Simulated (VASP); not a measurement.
# Li15Pt8 (a cell with a defect) in VASP: a series of runs, part 3 of 3

VASP 6.6.1. The steps go on from the part before.

**5. Single point, PBE**

File INCAR:

```
SYSTEM = Li15Pt8
PREC = Accurate
ENCUT = 520
EDIFF = 1E-6
ISMEAR = 0
SIGMA = 0.1
LREAL = Auto
LASPH = .TRUE.
NELM = 100
ALGO = Fast
ISIF = 2
LWAVE = .FALSE.
LCHARG = .FALSE.
GGA = PE
NBANDS = 80
```

File KPOINTS:

```
Automatic mesh
0
G
  2 2 3
  0 0 0
```

File POSCAR:

```
Li15Pt8
1.0
    8.3959460000      0.0000005800      0.0000000000
   -4.1979735000      7.2711097100      0.0000000000
    0.0000000000      0.0000000000      5.3074380000
Li Pt
15 8
Direct
    0.3342547447      0.1858586736      0.2497242549
    0.1727078372      0.3361423493      0.7497984903
    0.3332853748      0.1652151947      0.7497214287
    0.1689906571      0.8342824058      0.2498190276
    0.3342639201      0.6479771306      0.2498265642
    0.1665878682      0.8330819015      0.7498325934
    0.3332811909      0.6676449676      0.7498429562
    0.6958082376      0.2989038377      0.2498438983
    1.0596319045      0.2796085421      0.2497856781
    0.6634377948      0.3352388717      0.7498734794
    0.8310541507      0.1653163775      0.7498097952
    0.6958268729      0.8965208691      0.2497513866
    0.8188103502      0.6592015134      0.2497692860
    0.6634345900      0.8277724935      0.7497574159
    0.8325741233      0.6660743284      0.7497749385
    0.0027698131     -0.0082408331     -0.0015702491
    0.0027667015     -0.0082437212      0.5011148505
    0.0027644935      0.5105912504     -0.0015229570
    0.0027684227      0.5105876746      0.5011604469
    0.4884443921     -0.0059815193     -0.0005773030
    0.4884480386     -0.0059937596      0.5001823856
    0.5034268645      0.5015088279      0.0005952024
    0.5034297618      0.5014898487      0.4989725740
```

Potentials or basis: VASP PAW PBE potentials, release 64 (Li_sv, Pt).

Command:

```
$ cat potpaw_PBE.64/Li_sv/POTCAR potpaw_PBE.64/Pt/POTCAR > POTCAR
$ mpirun -np 1 vasp_std > vasp.out
```

OUTCAR:

```text
SYSTEM = Li15Pt8
   PREC = Accurate
   ENCUT = 520
   EDIFF = 1E-6
   ISMEAR = 0
   LREAL = Auto
   LASPH = .TRUE.
   NELM = 100
   ISIF = 2
   GGA = PE

 ion  position               nearest neighbor table
   1  0.334  0.186  0.250-   4 2.56  22 2.65  23 2.65  16 2.76  17 2.77  20 2.85  21 2.85
   2  0.173  0.336  0.750-   7 2.41   3 2.41  11 2.48  22 2.75  23 2.75  16 2.83  19 2.83  17 2.83
                            18 2.83
   3  0.333  0.165  0.750-  10 2.40   2 2.41   6 2.41  21 2.72  20 2.72  17 2.74  16 2.74  23 2.78
                            22 2.78
   4  0.169  0.834  0.250-  13 2.55   1 2.56   5 2.56  21 2.68  20 2.68  17 2.71  18 2.71  19 2.71
                            16 2.71
   5  0.334  0.648  0.250-   4 2.56  23 2.65  22 2.65  19 2.77  18 2.77  21 2.85  20 2.85
[... 878 lines left out ...]

 VOLUME and BASIS-vectors are now :
 -----------------------------------------------------------------------------
  energy-cutoff  :      520.00
  volume of cell :      324.01
      direct lattice vectors                 reciprocal lattice vectors
     8.395946000  0.000000580  0.000000000     0.119105097  0.068765300  0.000000000
    -4.197973500  7.271109710  0.000000000    -0.000000010  0.137530583  0.000000000
     0.000000000  0.000000000  5.307438000     0.000000000  0.000000000  0.188414825

 POSITION                                       TOTAL-FORCE (eV/Angst)
 -----------------------------------------------------------------------------------
      2.02616      1.35140      1.32540        -0.008759     -0.007236      0.000332
      0.03893      2.44413      3.97951        -0.006522     -0.003052     -0.000890
      2.10468      1.20130      3.97910        -0.007163     -0.006001      0.000698
     -2.08346      6.06616      1.32590        -0.019357     -0.010130      0.000058
      0.08627      4.71151      1.32594        -0.011396     -0.005100      0.000490
     -2.09859      6.05743      3.97969        -0.004085     -0.003175      0.000009
[... 15 lines left out ...]
      2.12142      3.64653      0.00316        -0.018119     -0.011387     -0.006719
      2.12153      3.64639      2.64827        -0.018613     -0.010609      0.007298
 -----------------------------------------------------------------------------------
    total drift:                                0.000107     -0.000373      0.001895

  FREE ENERGIE OF THE ION-ELECTRON SYSTEM (eV)
  ---------------------------------------------------
  free  energy   TOTEN  =       -90.3229103348 eV

  energy  without entropy=      -90.3050980006  energy(sigma->0) =      -90.31400417
```

stdout:

```text
POSCAR found type information on POSCAR LiPt
 POSCAR found :  2 types and      23 ions
 scaLAPACK will be used
 LDA part: xc-table for (Slater+PW92), standard interpolation
 POSCAR, INCAR and KPOINTS ok, starting setup
 FFT: planning ... GRIDC
 FFT: planning ... GRID_SOFT
 FFT: planning ... GRID
 WAVECAR not read
 entering main loop
WARNING in EDDRMM: call to ZHEGV failed, returncode =   8  4     72
```

Wall time 13 min (1 thread of Intel Xeon Platinum 8488C (Sapphire Rapids), shared host); peak memory 0.47 GiB.

Results:

```yaml
Free_energy: -90.3229 eV
Largest_force: 0.031 eV/Å
Band_gap_on_the_k_mesh: none (metal or under the smearing width)
```

Forces in eV/Å, atoms in the order of the input:
```
Li  -0.009 -0.007  0.000
Li  -0.007 -0.003 -0.001
Li  -0.007 -0.006  0.001
Li  -0.019 -0.010  0.000
Li  -0.011 -0.005  0.000
Li  -0.004 -0.003  0.000
Li  -0.007 -0.004  0.000
Li   0.016  0.006 -0.001
Li   0.015  0.008  0.000
Li  -0.001  0.008 -0.001
Li   0.009  0.007  0.000
Li   0.014  0.009  0.000
Li   0.005  0.004  0.000
Li   0.008  0.000  0.001
Li   0.001  0.000  0.000
Pt  -0.012  0.023  0.017
Pt  -0.013  0.022 -0.018
Pt   0.013 -0.023  0.017
Pt   0.013 -0.023 -0.017
Pt   0.016  0.010 -0.012
Pt   0.016  0.010  0.013
Pt  -0.018 -0.011 -0.007
Pt  -0.019 -0.011  0.007
```

Caveat: the k mesh is coarse (spacing up to 0.43 Å⁻¹), so the values aren't converged. The run has no spin-orbit coupling, so splittings on Pt are missing.

**6. Single point, PBE**

File INCAR:

```
SYSTEM = Li15Pt8
ALGO = Fast
EDIFF = 1E-6
ENCUT = 520
GGA = PE
ISIF = 2
ISMEAR = 0
LASPH = .True.
LCHARG = .False.
LREAL = Auto
LWAVE = .False.
NBANDS = 80
NELM = 100
PREC = Accurate
SIGMA = 0.1
```

File KPOINTS:

```
k-points
0
Gamma
  2 2 3
  0 0 0
```

File POSCAR:

```
Li15Pt8
1.0
    8.3959460000      0.0000005800      0.0000000000
   -4.1979735000      7.2711097100      0.0000000000
    0.0000000000      0.0000000000      5.3074380000
Li Pt
15 8
Direct
    0.3412509822      0.1832912520      0.2496895866
    0.1720191542      0.3358104880      0.7497528940
    0.3324254028      0.1654476215      0.7496748902
    0.1661437615      0.8328699669      0.2498220422
    0.3412717892      0.6575726392      0.2498410721
    0.1661237627      0.8328621277      0.7498152593
    0.3324210547      0.6665778678      0.7498431447
    0.7044152373      0.2945350403      0.2498508697
    1.0890821091      0.2943454925      0.2497758806
    0.6631814917      0.3358017844      0.7498467245
    0.8327745435      0.1661899717      0.7497749385
    0.7044476598      0.9095532670      0.2497297189
    0.8157333089      0.6576827634      0.2497670251
    0.6631789169      0.8269783919      0.7496988189
    0.8335183704      0.6665585736      0.7497585464
    0.0047236115     -0.0057658328     -0.0012199860
    0.0047171956     -0.0057727093      0.5007144690
    0.0047117321      0.5100914641     -0.0011481999
    0.0047204637      0.5100920142      0.5007836173
    0.4888891773     -0.0057434539     -0.0011719402
    0.4888883333     -0.0057587198      0.5007461227
    0.4994846103      0.4995521805      0.0006155512
    0.4994874312      0.4995249494      0.4989102087
```

Potentials or basis: VASP PAW PBE potentials, release 64 (Li_sv, Pt).

Command:

```
$ cat potpaw_PBE.64/Li_sv/POTCAR potpaw_PBE.64/Pt/POTCAR > POTCAR
$ mpirun -np 1 vasp_std > vasp.out
```

Run time: 14 min. Hardware: 1 thread of Intel Xeon Platinum 8488C (Sapphire Rapids), shared host; peak memory 0.46 GiB.

Results (log left out):

```yaml
Free_energy: -90.3281 eV
Largest_force: 0.006 eV/Å
Band_gap_on_the_k_mesh: none (metal or under the smearing width)
```

Forces in eV/Å, atoms in the order of the input:
```
Li   0.001  0.005  0.000
Li  -0.004  0.000  0.001
Li   0.001  0.001  0.001
Li   0.000  0.000  0.000
Li   0.005 -0.003  0.000
Li  -0.001  0.000  0.000
Li   0.002  0.001  0.000
Li  -0.002  0.001  0.001
Li   0.001  0.002 -0.001
Li   0.003 -0.001  0.000
Li   0.001  0.000  0.001
Li   0.001 -0.003  0.000
Li  -0.005 -0.002 -0.001
Li   0.001  0.001 -0.001
Li   0.001  0.000  0.001
Pt   0.000  0.000 -0.003
Pt   0.001  0.001  0.001
Pt   0.000  0.000 -0.001
Pt   0.000  0.000  0.001
Pt  -0.001  0.000 -0.002
Pt  -0.001  0.001  0.001
Pt  -0.001 -0.001 -0.003
Pt  -0.001 -0.002  0.003
```

Levels at points of the mesh, in eV from the Fermi level:
```csv
k point,band 59,band 60,band 61,band 62,band 63,band 64,band 65,band 66
"(0.00, 0.00, 0.00)",-0.28,-0.28,-0.22,-0.22,0.92,1.01,1.06,1.07
"(0.50, 0.00, 0.00)",-0.28,-0.24,-0.22,0.74,0.78,1.07,1.21,1.26
"(0.00, 0.50, 0.00)",-0.28,-0.24,-0.22,0.74,0.78,1.07,1.21,1.26
"(0.50, 0.50, 0.00)",-0.28,-0.24,-0.22,0.74,0.78,1.07,1.21,1.26
```

Caveat: the k mesh is coarse (spacing up to 0.43 Å⁻¹), so the values aren't converged. The run has no spin-orbit coupling, so splittings on Pt are missing.
